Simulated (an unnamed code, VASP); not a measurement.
# Sn: VASP beside the unnamed code, part 2 of 3

One calculation is typed for both programs; each brings its own data sets. How far apart do they land? The cell is taken from a series of runs on this material, whose earlier steps may have relaxed, scaled, displaced or heated it; both programs get it as it stands.

VASP 6.6.1 and the unnamed code.

So far: Set-up; the unnamed code: zone-centre phonons, PBEsol.

### 3. VASP: zone-centre phonons, PBEsol

Level of this step: PBEsol; plane waves and PAW (Sn_d) (VASP).

The same cell, functional, mesh and smearing now go to VASP, with its own data sets.

Lines of VASP's logs that name or quote its potential files are left out.

Input file INCAR:

```
SYSTEM = Sn
PREC = Accurate
ENCUT = 500
EDIFF = 1E-08
NELM = 120
ISMEAR = 0
SIGMA = 0.015
LREAL = .FALSE.
ALGO = Normal
GGA = PS
NBANDS = 20
LORBIT = 11
LWAVE = .FALSE.
LCHARG = .FALSE.
ISIF = 2
ISYM = 2
IBRION = 8
LASPH = .TRUE.
GGA_COMPAT = .FALSE.
KPAR = 2
```

Input file POSCAR:

```
Sn
1.0
    0.0000000000      3.2587844722      3.3023638726
    3.2587844722      0.0000000000      3.3023638726
    3.2587844722      3.2587844722      0.0000000000
Sn
2
Direct
    0.4999910239      0.4999910239      0.4998445235
    0.7500089761      0.7500089761      0.7501554765
```

Input file KPOINTS:

```
Points of the shifted mesh
1728
Reciprocal
 0.0416666667  0.0416666667  0.0416666667 1
 0.0416666667  0.0416666667  0.1250000000 1
 0.0416666667  0.0416666667  0.2083333333 1
 0.0416666667  0.0416666667  0.2916666667 1
 0.0416666667  0.0416666667  0.3750000000 1
 0.0416666667  0.0416666667  0.4583333333 1
 0.0416666667  0.0416666667  0.5416666667 1
 0.0416666667  0.0416666667  0.6250000000 1
 0.0416666667  0.0416666667  0.7083333333 1
 0.0416666667  0.0416666667  0.7916666667 1
 0.0416666667  0.0416666667  0.8750000000 1
 0.0416666667  0.0416666667  0.9583333333 1
 0.0416666667  0.1250000000  0.0416666667 1
 0.0416666667  0.1250000000  0.1250000000 1
 0.0416666667  0.1250000000  0.2083333333 1
 0.0416666667  0.1250000000  0.2916666667 1
 0.0416666667  0.1250000000  0.3750000000 1
 0.0416666667  0.1250000000  0.4583333333 1
 0.0416666667  0.1250000000  0.5416666667 1
 0.0416666667  0.1250000000  0.6250000000 1
 0.0416666667  0.1250000000  0.7083333333 1
 0.0416666667  0.1250000000  0.7916666667 1
 0.0416666667  0.1250000000  0.8750000000 1
 0.0416666667  0.1250000000  0.9583333333 1
 0.0416666667  0.2083333333  0.0416666667 1
 0.0416666667  0.2083333333  0.1250000000 1
 0.0416666667  0.2083333333  0.2083333333 1
 0.0416666667  0.2083333333  0.2916666667 1
 0.0416666667  0.2083333333  0.3750000000 1
 0.0416666667  0.2083333333  0.4583333333 1
 0.0416666667  0.2083333333  0.5416666667 1
 0.0416666667  0.2083333333  0.6250000000 1
 0.0416666667  0.2083333333  0.7083333333 1
 0.0416666667  0.2083333333  0.7916666667 1
 0.0416666667  0.2083333333  0.8750000000 1
 0.0416666667  0.2083333333  0.9583333333 1
 0.0416666667  0.2916666667  0.0416666667 1
 0.0416666667  0.2916666667  0.1250000000 1
 0.0416666667  0.2916666667  0.2083333333 1
 0.0416666667  0.2916666667  0.2916666667 1
 0.0416666667  0.2916666667  0.3750000000 1
 0.0416666667  0.2916666667  0.4583333333 1
 0.0416666667  0.2916666667  0.5416666667 1
 0.0416666667  0.2916666667  0.6250000000 1
 0.0416666667  0.2916666667  0.7083333333 1
 0.0416666667  0.2916666667  0.7916666667 1
 0.0416666667  0.2916666667  0.8750000000 1
 0.0416666667  0.2916666667  0.9583333333 1
 0.0416666667  0.3750000000  0.0416666667 1
 0.0416666667  0.3750000000  0.1250000000 1
 0.0416666667  0.3750000000  0.2083333333 1
 0.0416666667  0.3750000000  0.2916666667 1
 0.0416666667  0.3750000000  0.3750000000 1
 0.0416666667  0.3750000000  0.4583333333 1
 0.0416666667  0.3750000000  0.5416666667 1
 0.0416666667  0.3750000000  0.6250000000 1
 0.0416666667  0.3750000000  0.7083333333 1
 0.0416666667  0.3750000000  0.7916666667 1
 0.0416666667  0.3750000000  0.8750000000 1
 0.0416666667  0.3750000000  0.9583333333 1
 0.0416666667  0.4583333333  0.0416666667 1
 0.0416666667  0.4583333333  0.1250000000 1
 0.0416666667  0.4583333333  0.2083333333 1
 0.0416666667  0.4583333333  0.2916666667 1
 0.0416666667  0.4583333333  0.3750000000 1
 0.0416666667  0.4583333333  0.4583333333 1
 0.0416666667  0.4583333333  0.5416666667 1
 0.0416666667  0.4583333333  0.6250000000 1
 0.0416666667  0.4583333333  0.7083333333 1
 0.0416666667  0.4583333333  0.7916666667 1
 0.0416666667  0.4583333333  0.8750000000 1
 0.0416666667  0.4583333333  0.9583333333 1
 0.0416666667  0.5416666667  0.0416666667 1
 0.0416666667  0.5416666667  0.1250000000 1
 0.0416666667  0.5416666667  0.2083333333 1
 0.0416666667  0.5416666667  0.2916666667 1
 0.0416666667  0.5416666667  0.3750000000 1
 0.0416666667  0.5416666667  0.4583333333 1
 0.0416666667  0.5416666667  0.5416666667 1
 0.0416666667  0.5416666667  0.6250000000 1
 0.0416666667  0.5416666667  0.7083333333 1
 0.0416666667  0.5416666667  0.7916666667 1
 0.0416666667  0.5416666667  0.8750000000 1
 0.0416666667  0.5416666667  0.9583333333 1
 0.0416666667  0.6250000000  0.0416666667 1
 0.0416666667  0.6250000000  0.1250000000 1
 0.0416666667  0.6250000000  0.2083333333 1
 0.0416666667  0.6250000000  0.2916666667 1
 0.0416666667  0.6250000000  0.3750000000 1
 0.0416666667  0.6250000000  0.4583333333 1
 0.0416666667  0.6250000000  0.5416666667 1
 0.0416666667  0.6250000000  0.6250000000 1
 0.0416666667  0.6250000000  0.7083333333 1
 0.0416666667  0.6250000000  0.7916666667 1
 0.0416666667  0.6250000000  0.8750000000 1
 0.0416666667  0.6250000000  0.9583333333 1
 0.0416666667  0.7083333333  0.0416666667 1
 0.0416666667  0.7083333333  0.1250000000 1
 0.0416666667  0.7083333333  0.2083333333 1
 0.0416666667  0.7083333333  0.2916666667 1
 0.0416666667  0.7083333333  0.3750000000 1
 0.0416666667  0.7083333333  0.4583333333 1
 0.0416666667  0.7083333333  0.5416666667 1
 0.0416666667  0.7083333333  0.6250000000 1
 0.0416666667  0.7083333333  0.7083333333 1
 0.0416666667  0.7083333333  0.7916666667 1
 0.0416666667  0.7083333333  0.8750000000 1
 0.0416666667  0.7083333333  0.9583333333 1
 0.0416666667  0.7916666667  0.0416666667 1
 0.0416666667  0.7916666667  0.1250000000 1
 0.0416666667  0.7916666667  0.2083333333 1
 0.0416666667  0.7916666667  0.2916666667 1
[... 1390 lines left out ...]
 0.8750000000  0.4583333333  0.1250000000 1
 0.8750000000  0.4583333333  0.2083333333 1
 0.8750000000  0.4583333333  0.2916666667 1
 0.8750000000  0.4583333333  0.3750000000 1
 0.8750000000  0.4583333333  0.4583333333 1
 0.8750000000  0.4583333333  0.5416666667 1
 0.8750000000  0.4583333333  0.6250000000 1
 0.8750000000  0.4583333333  0.7083333333 1
 0.8750000000  0.4583333333  0.7916666667 1
 0.8750000000  0.4583333333  0.8750000000 1
 0.8750000000  0.4583333333  0.9583333333 1
 0.8750000000  0.5416666667  0.0416666667 1
 0.8750000000  0.5416666667  0.1250000000 1
 0.8750000000  0.5416666667  0.2083333333 1
 0.8750000000  0.5416666667  0.2916666667 1
 0.8750000000  0.5416666667  0.3750000000 1
 0.8750000000  0.5416666667  0.4583333333 1
 0.8750000000  0.5416666667  0.5416666667 1
 0.8750000000  0.5416666667  0.6250000000 1
 0.8750000000  0.5416666667  0.7083333333 1
 0.8750000000  0.5416666667  0.7916666667 1
 0.8750000000  0.5416666667  0.8750000000 1
 0.8750000000  0.5416666667  0.9583333333 1
 0.8750000000  0.6250000000  0.0416666667 1
 0.8750000000  0.6250000000  0.1250000000 1
 0.8750000000  0.6250000000  0.2083333333 1
 0.8750000000  0.6250000000  0.2916666667 1
 0.8750000000  0.6250000000  0.3750000000 1
 0.8750000000  0.6250000000  0.4583333333 1
 0.8750000000  0.6250000000  0.5416666667 1
 0.8750000000  0.6250000000  0.6250000000 1
 0.8750000000  0.6250000000  0.7083333333 1
 0.8750000000  0.6250000000  0.7916666667 1
 0.8750000000  0.6250000000  0.8750000000 1
 0.8750000000  0.6250000000  0.9583333333 1
 0.8750000000  0.7083333333  0.0416666667 1
 0.8750000000  0.7083333333  0.1250000000 1
 0.8750000000  0.7083333333  0.2083333333 1
 0.8750000000  0.7083333333  0.2916666667 1
 0.8750000000  0.7083333333  0.3750000000 1
 0.8750000000  0.7083333333  0.4583333333 1
 0.8750000000  0.7083333333  0.5416666667 1
 0.8750000000  0.7083333333  0.6250000000 1
 0.8750000000  0.7083333333  0.7083333333 1
 0.8750000000  0.7083333333  0.7916666667 1
 0.8750000000  0.7083333333  0.8750000000 1
 0.8750000000  0.7083333333  0.9583333333 1
 0.8750000000  0.7916666667  0.0416666667 1
 0.8750000000  0.7916666667  0.1250000000 1
 0.8750000000  0.7916666667  0.2083333333 1
 0.8750000000  0.7916666667  0.2916666667 1
 0.8750000000  0.7916666667  0.3750000000 1
 0.8750000000  0.7916666667  0.4583333333 1
 0.8750000000  0.7916666667  0.5416666667 1
 0.8750000000  0.7916666667  0.6250000000 1
 0.8750000000  0.7916666667  0.7083333333 1
 0.8750000000  0.7916666667  0.7916666667 1
 0.8750000000  0.7916666667  0.8750000000 1
 0.8750000000  0.7916666667  0.9583333333 1
 0.8750000000  0.8750000000  0.0416666667 1
 0.8750000000  0.8750000000  0.1250000000 1
 0.8750000000  0.8750000000  0.2083333333 1
 0.8750000000  0.8750000000  0.2916666667 1
 0.8750000000  0.8750000000  0.3750000000 1
 0.8750000000  0.8750000000  0.4583333333 1
 0.8750000000  0.8750000000  0.5416666667 1
 0.8750000000  0.8750000000  0.6250000000 1
 0.8750000000  0.8750000000  0.7083333333 1
 0.8750000000  0.8750000000  0.7916666667 1
 0.8750000000  0.8750000000  0.8750000000 1
 0.8750000000  0.8750000000  0.9583333333 1
 0.8750000000  0.9583333333  0.0416666667 1
 0.8750000000  0.9583333333  0.1250000000 1
 0.8750000000  0.9583333333  0.2083333333 1
 0.8750000000  0.9583333333  0.2916666667 1
 0.8750000000  0.9583333333  0.3750000000 1
 0.8750000000  0.9583333333  0.4583333333 1
 0.8750000000  0.9583333333  0.5416666667 1
 0.8750000000  0.9583333333  0.6250000000 1
 0.8750000000  0.9583333333  0.7083333333 1
 0.8750000000  0.9583333333  0.7916666667 1
 0.8750000000  0.9583333333  0.8750000000 1
 0.8750000000  0.9583333333  0.9583333333 1
 0.9583333333  0.0416666667  0.0416666667 1
 0.9583333333  0.0416666667  0.1250000000 1
 0.9583333333  0.0416666667  0.2083333333 1
 0.9583333333  0.0416666667  0.2916666667 1
 0.9583333333  0.0416666667  0.3750000000 1
 0.9583333333  0.0416666667  0.4583333333 1
 0.9583333333  0.0416666667  0.5416666667 1
 0.9583333333  0.0416666667  0.6250000000 1
 0.9583333333  0.0416666667  0.7083333333 1
 0.9583333333  0.0416666667  0.7916666667 1
 0.9583333333  0.0416666667  0.8750000000 1
 0.9583333333  0.0416666667  0.9583333333 1
 0.9583333333  0.1250000000  0.0416666667 1
 0.9583333333  0.1250000000  0.1250000000 1
 0.9583333333  0.1250000000  0.2083333333 1
 0.9583333333  0.1250000000  0.2916666667 1
 0.9583333333  0.1250000000  0.3750000000 1
 0.9583333333  0.1250000000  0.4583333333 1
 0.9583333333  0.1250000000  0.5416666667 1
 0.9583333333  0.1250000000  0.6250000000 1
 0.9583333333  0.1250000000  0.7083333333 1
 0.9583333333  0.1250000000  0.7916666667 1
 0.9583333333  0.1250000000  0.8750000000 1
 0.9583333333  0.1250000000  0.9583333333 1
 0.9583333333  0.2083333333  0.0416666667 1
 0.9583333333  0.2083333333  0.1250000000 1
 0.9583333333  0.2083333333  0.2083333333 1
 0.9583333333  0.2083333333  0.2916666667 1
 0.9583333333  0.2083333333  0.3750000000 1
 0.9583333333  0.2083333333  0.4583333333 1
 0.9583333333  0.2083333333  0.5416666667 1
 0.9583333333  0.2083333333  0.6250000000 1
 0.9583333333  0.2083333333  0.7083333333 1
 0.9583333333  0.2083333333  0.7916666667 1
 0.9583333333  0.2083333333  0.8750000000 1
 0.9583333333  0.2083333333  0.9583333333 1
 0.9583333333  0.2916666667  0.0416666667 1
 0.9583333333  0.2916666667  0.1250000000 1
 0.9583333333  0.2916666667  0.2083333333 1
 0.9583333333  0.2916666667  0.2916666667 1
 0.9583333333  0.2916666667  0.3750000000 1
 0.9583333333  0.2916666667  0.4583333333 1
 0.9583333333  0.2916666667  0.5416666667 1
 0.9583333333  0.2916666667  0.6250000000 1
 0.9583333333  0.2916666667  0.7083333333 1
 0.9583333333  0.2916666667  0.7916666667 1
 0.9583333333  0.2916666667  0.8750000000 1
 0.9583333333  0.2916666667  0.9583333333 1
 0.9583333333  0.3750000000  0.0416666667 1
 0.9583333333  0.3750000000  0.1250000000 1
 0.9583333333  0.3750000000  0.2083333333 1
 0.9583333333  0.3750000000  0.2916666667 1
 0.9583333333  0.3750000000  0.3750000000 1
 0.9583333333  0.3750000000  0.4583333333 1
 0.9583333333  0.3750000000  0.5416666667 1
 0.9583333333  0.3750000000  0.6250000000 1
 0.9583333333  0.3750000000  0.7083333333 1
 0.9583333333  0.3750000000  0.7916666667 1
 0.9583333333  0.3750000000  0.8750000000 1
 0.9583333333  0.3750000000  0.9583333333 1
 0.9583333333  0.4583333333  0.0416666667 1
 0.9583333333  0.4583333333  0.1250000000 1
 0.9583333333  0.4583333333  0.2083333333 1
 0.9583333333  0.4583333333  0.2916666667 1
 0.9583333333  0.4583333333  0.3750000000 1
 0.9583333333  0.4583333333  0.4583333333 1
 0.9583333333  0.4583333333  0.5416666667 1
 0.9583333333  0.4583333333  0.6250000000 1
 0.9583333333  0.4583333333  0.7083333333 1
 0.9583333333  0.4583333333  0.7916666667 1
 0.9583333333  0.4583333333  0.8750000000 1
 0.9583333333  0.4583333333  0.9583333333 1
 0.9583333333  0.5416666667  0.0416666667 1
 0.9583333333  0.5416666667  0.1250000000 1
 0.9583333333  0.5416666667  0.2083333333 1
 0.9583333333  0.5416666667  0.2916666667 1
 0.9583333333  0.5416666667  0.3750000000 1
 0.9583333333  0.5416666667  0.4583333333 1
 0.9583333333  0.5416666667  0.5416666667 1
 0.9583333333  0.5416666667  0.6250000000 1
 0.9583333333  0.5416666667  0.7083333333 1
 0.9583333333  0.5416666667  0.7916666667 1
 0.9583333333  0.5416666667  0.8750000000 1
 0.9583333333  0.5416666667  0.9583333333 1
 0.9583333333  0.6250000000  0.0416666667 1
 0.9583333333  0.6250000000  0.1250000000 1
 0.9583333333  0.6250000000  0.2083333333 1
 0.9583333333  0.6250000000  0.2916666667 1
 0.9583333333  0.6250000000  0.3750000000 1
 0.9583333333  0.6250000000  0.4583333333 1
 0.9583333333  0.6250000000  0.5416666667 1
 0.9583333333  0.6250000000  0.6250000000 1
 0.9583333333  0.6250000000  0.7083333333 1
 0.9583333333  0.6250000000  0.7916666667 1
 0.9583333333  0.6250000000  0.8750000000 1
 0.9583333333  0.6250000000  0.9583333333 1
 0.9583333333  0.7083333333  0.0416666667 1
 0.9583333333  0.7083333333  0.1250000000 1
 0.9583333333  0.7083333333  0.2083333333 1
 0.9583333333  0.7083333333  0.2916666667 1
 0.9583333333  0.7083333333  0.3750000000 1
 0.9583333333  0.7083333333  0.4583333333 1
 0.9583333333  0.7083333333  0.5416666667 1
 0.9583333333  0.7083333333  0.6250000000 1
 0.9583333333  0.7083333333  0.7083333333 1
 0.9583333333  0.7083333333  0.7916666667 1
 0.9583333333  0.7083333333  0.8750000000 1
 0.9583333333  0.7083333333  0.9583333333 1
 0.9583333333  0.7916666667  0.0416666667 1
 0.9583333333  0.7916666667  0.1250000000 1
 0.9583333333  0.7916666667  0.2083333333 1
 0.9583333333  0.7916666667  0.2916666667 1
 0.9583333333  0.7916666667  0.3750000000 1
 0.9583333333  0.7916666667  0.4583333333 1
 0.9583333333  0.7916666667  0.5416666667 1
 0.9583333333  0.7916666667  0.6250000000 1
 0.9583333333  0.7916666667  0.7083333333 1
 0.9583333333  0.7916666667  0.7916666667 1
 0.9583333333  0.7916666667  0.8750000000 1
 0.9583333333  0.7916666667  0.9583333333 1
 0.9583333333  0.8750000000  0.0416666667 1
 0.9583333333  0.8750000000  0.1250000000 1
 0.9583333333  0.8750000000  0.2083333333 1
 0.9583333333  0.8750000000  0.2916666667 1
 0.9583333333  0.8750000000  0.3750000000 1
 0.9583333333  0.8750000000  0.4583333333 1
 0.9583333333  0.8750000000  0.5416666667 1
 0.9583333333  0.8750000000  0.6250000000 1
 0.9583333333  0.8750000000  0.7083333333 1
 0.9583333333  0.8750000000  0.7916666667 1
 0.9583333333  0.8750000000  0.8750000000 1
 0.9583333333  0.8750000000  0.9583333333 1
 0.9583333333  0.9583333333  0.0416666667 1
 0.9583333333  0.9583333333  0.1250000000 1
 0.9583333333  0.9583333333  0.2083333333 1
 0.9583333333  0.9583333333  0.2916666667 1
 0.9583333333  0.9583333333  0.3750000000 1
 0.9583333333  0.9583333333  0.4583333333 1
 0.9583333333  0.9583333333  0.5416666667 1
 0.9583333333  0.9583333333  0.6250000000 1
 0.9583333333  0.9583333333  0.7083333333 1
 0.9583333333  0.9583333333  0.7916666667 1
 0.9583333333  0.9583333333  0.8750000000 1
 0.9583333333  0.9583333333  0.9583333333 1
```

The projector-augmented-wave data sets are Sn_d (PBE family, release 64).

Launch:

```bash
mpirun -np 2 vasp_std
```

The program printed:

```text
[banner, memory and clock lines left out]
running    2 mpi-ranks, on    1 nodes
 distrk:  each k-point on    1 cores,    2 groups
 distr:  one band on    1 cores,    1 groups

 POSCAR found type information on POSCAR Sn
 POSCAR found :  1 types and       2 ions
|                                                                             |
|               ----> ADVICE to this user running VASP <----                  |
|                                                                             |
|     You enforced a specific xc type in the INCAR file but a different       |
|     [... a line on the potential file left out ...]
|     I HOPE YOU KNOW WHAT YOU ARE DOING!                                     |
|                                                                             |

 LDA part: xc-table for (Slater+PW92), standard interpolation
 POSCAR, INCAR and KPOINTS ok, starting setup
 FFT: planning ... GRIDC
 FFT: planning ... GRID_SOFT
 FFT: planning ... GRID
 WAVECAR not read
 entering main loop
       N       E                     dE             d eps       ncg     rms          rms(c)
DAV:   1     0.220804181993E+03    0.22080E+03   -0.14756E+04 69616   0.197E+03
DAV:   2     0.147710051289E+02   -0.20603E+03   -0.20229E+03 69356   0.439E+02
DAV:   3    -0.781525702249E+01   -0.22586E+02   -0.22451E+02 79084   0.142E+02
DAV:   4    -0.853772596904E+01   -0.72247E+00   -0.72210E+00 78244   0.287E+01
DAV:   5    -0.856283425063E+01   -0.25108E-01   -0.25108E-01 94728   0.521E+00    0.316E+00
DAV:   6    -0.849589801214E+01    0.66936E-01   -0.43275E-02 93344   0.276E+00    0.178E+00
DAV:   7    -0.846372661837E+01    0.32171E-01   -0.52375E-02 78868   0.260E+00    0.165E-01
DAV:   8    -0.846464941417E+01   -0.92280E-03   -0.70205E-03 75944   0.102E+00    0.532E-02
DAV:   9    -0.846491706841E+01   -0.26765E-03   -0.36032E-04 83260   0.143E-01    0.111E-02
DAV:  10    -0.846492772977E+01   -0.10661E-04   -0.20315E-05 84764   0.406E-02    0.525E-03
DAV:  11    -0.846492947341E+01   -0.17436E-05   -0.28077E-06 78196   0.118E-02    0.547E-04
DAV:  12    -0.846492939170E+01    0.81713E-07   -0.15127E-07 85980   0.421E-03    0.349E-04
DAV:  13    -0.846492937233E+01    0.19363E-07   -0.11045E-08 60740   0.786E-04    0.486E-05
DAV:  14    -0.846492937961E+01   -0.72750E-08   -0.87665E-10 43660   0.312E-04
   1 F= -.84649294E+01 E0= -.84649196E+01  d E =-.196287E-04
 Linear response reoptimize wavefunctions to high precision
DAV:   1    -0.846492938111E+01   -0.15034E-08   -0.32714E-10 45260   0.201E-04
DAV:   2    -0.846492938113E+01   -0.22737E-10   -0.15043E-10 39668   0.135E-04
 Linear response DOF=           2
 Linear response progress:
  Degree of freedom:   1/  2
       N       E                     dE             d eps       ncg     rms          rms(c)
RMM:   1    -0.214175702804E+00   -0.21418E+00    0.55227E-01 86652   0.100E+01
RMM:   2    -0.220843661080E+00   -0.66680E-02   -0.19735E-02121102   0.116E+00    0.688E-02
RMM:   3    -0.220982883221E+00   -0.13922E-03   -0.16182E-03127808   0.323E-01    0.319E-02
RMM:   4    -0.220866929461E+00    0.11595E-03   -0.11462E-04126413   0.977E-02    0.111E-02
RMM:   5    -0.220849804933E+00    0.17125E-04   -0.15962E-05129820   0.328E-02    0.397E-03
RMM:   6    -0.220850083365E+00   -0.27843E-06   -0.13377E-06128507   0.942E-03    0.176E-03
RMM:   7    -0.220848683528E+00    0.13998E-05   -0.29387E-07127795   0.338E-03    0.363E-04
RMM:   8    -0.220846225676E+00    0.24579E-05   -0.54273E-08132010   0.121E-03    0.240E-04
RMM:   9    -0.220844557002E+00    0.16687E-05   -0.66123E-09130986   0.495E-04    0.524E-05
RMM:  10    -0.220844889753E+00   -0.33275E-06    0.12360E-08138295   0.204E-04    0.277E-05
RMM:  11    -0.220844872430E+00    0.17323E-07    0.46495E-09132186   0.106E-04    0.545E-06
RMM:  12    -0.220844874539E+00   -0.21086E-08    0.50551E-09142337   0.600E-05    0.465E-06
 first order change of Fermi-energy   0.96323E+00
 force on displaced ion       1 direction 1 :  -7.315  -0.031  -0.274
 Linear response progress:
  Degree of freedom:   2/  2
       N       E                     dE             d eps       ncg     rms          rms(c)
RMM:   1    -0.214281798740E+00   -0.21428E+00    0.53748E-01 86688   0.993E+00
RMM:   2    -0.220919294418E+00   -0.66375E-02   -0.19765E-02121140   0.116E+00    0.701E-02
RMM:   3    -0.221070747261E+00   -0.15145E-03   -0.16200E-03127738   0.323E-01    0.327E-02
RMM:   4    -0.220965712100E+00    0.10504E-03   -0.11486E-04126924   0.978E-02    0.112E-02
RMM:   5    -0.220952430953E+00    0.13281E-04   -0.15932E-05129926   0.328E-02    0.389E-03
RMM:   6    -0.220951793249E+00    0.63770E-06   -0.13520E-06128037   0.953E-03    0.178E-03
RMM:   7    -0.220949565932E+00    0.22273E-05   -0.21950E-07128274   0.347E-03    0.325E-04
RMM:   8    -0.220947093354E+00    0.24726E-05   -0.34271E-08132165   0.124E-03    0.223E-04
RMM:   9    -0.220945331347E+00    0.17620E-05   -0.44070E-09130820   0.513E-04    0.509E-05
RMM:  10    -0.220945709847E+00   -0.37850E-06    0.18020E-08138231   0.218E-04    0.296E-05
RMM:  11    -0.220945657490E+00    0.52356E-07    0.36661E-08132427   0.113E-04    0.654E-06
RMM:  12    -0.220945648355E+00    0.91349E-08    0.27776E-08142305   0.638E-05    0.539E-06
 first order change of Fermi-energy   0.11551E+01
 force on displaced ion       1 direction 3 :  -0.251  -0.251  -7.137
 Linear response finished
```

(Continued in part 3 of 3.)

[Lines on the potential files, build, host, timing and source positions are cut from VASP's logs without a mark.]

[Logs are printed without paths, hosts, clocks, repeated set-up lines and the standing remarks that a program may print on its own settings, such as how far it seeks lower states.]

[Hosts, paths, dates, database ids (printed as entryN), source tags and the programs' standing remarks are cut or masked in the printed files.]

[VASP runs that did not converge can be left out without a line of their own.]
